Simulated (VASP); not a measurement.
A run of VASP 6.6.1 is set up as follows.

Contents of POSCAR:

```
Sb2Au
1.0
    0.0000000000      3.3280000000      3.3280000000
    3.3280000000      0.0000000000      3.3280000000
    3.3280000000      3.3280000000      0.0000000000
Au Sb
1 2
Direct
    0.0000000000      0.0000000000      0.0000000000
    0.7500000000      0.7500000000      0.7500000000
    0.2500000000      0.2500000000      0.2500000000
```

INCAR.step1

```
SYSTEM = Sb2Au
PREC = Accurate ; ENCUT = 520
EDIFF = 1E-5 ; ISMEAR = -5
SIGMA = 0.05 ; LREAL = .False.
LASPH = .True. ; NELM = 80
ALGO = Normal ; ISIF = 2
LWAVE = .True. ; LCHARG = .False.
NBANDS = 42 ; GGA = PE
```

Contents of INCAR.step2:

```
SYSTEM = Sb2Au
PREC = Accurate ; ENCUT = 520
EDIFF = 1E-6 ; ISMEAR = -5
SIGMA = 0.05 ; LREAL = .False.
LASPH = .True. ; NELM = 80
ALGO = Normal ; ISIF = 2
LWAVE = .False. ; LCHARG = .False.
METAGGA = R2SCAN ; LHFCALC = .True.
AEXX = 0.1 ; LMIXTAU = .True.
PRECFOCK = Fast ; HFRCUT = -1
LOPTICS = .True. ; NBANDS = 42
NEDOS = 1000 ; CSHIFT = 0.05
ISTART = 1
```

KPOINTS

```
regular mesh
0
Gamma
  4 4 4
  0 0 0
```

Potentials or basis: VASP PAW PBE potentials, release 54 (Au, Sb).

Launch:

```console
$ cat potpaw_PBE.54/Au/POTCAR potpaw_PBE.54/Sb/POTCAR > POTCAR
$ cp INCAR.step1 INCAR
$ mpirun -np 1 vasp_std > vasp.out
$ cp INCAR.step2 INCAR
$ mpirun -np 1 vasp_std > vasp.out
```

(1) Predict the pressure.

(2) Estimate the band gap on the k mesh.

Answers

(1) 6.9 GPa.

(2) none (metal or under the smearing width).

Caveat: the k mesh is coarse (spacing up to 0.41 Å⁻¹), so the values aren't converged, least of all with exact exchange; the PAW data sets were made with another functional, which shifts forces and pressure a little; tetrahedron occupations give inexact forces and stress in metals.

Cost: the VASP run behind this (3 atoms in its input) took 29 min (wall time) on one MPI rank of Intel Xeon Platinum 8488C (Sapphire Rapids). The host was shared with other jobs.
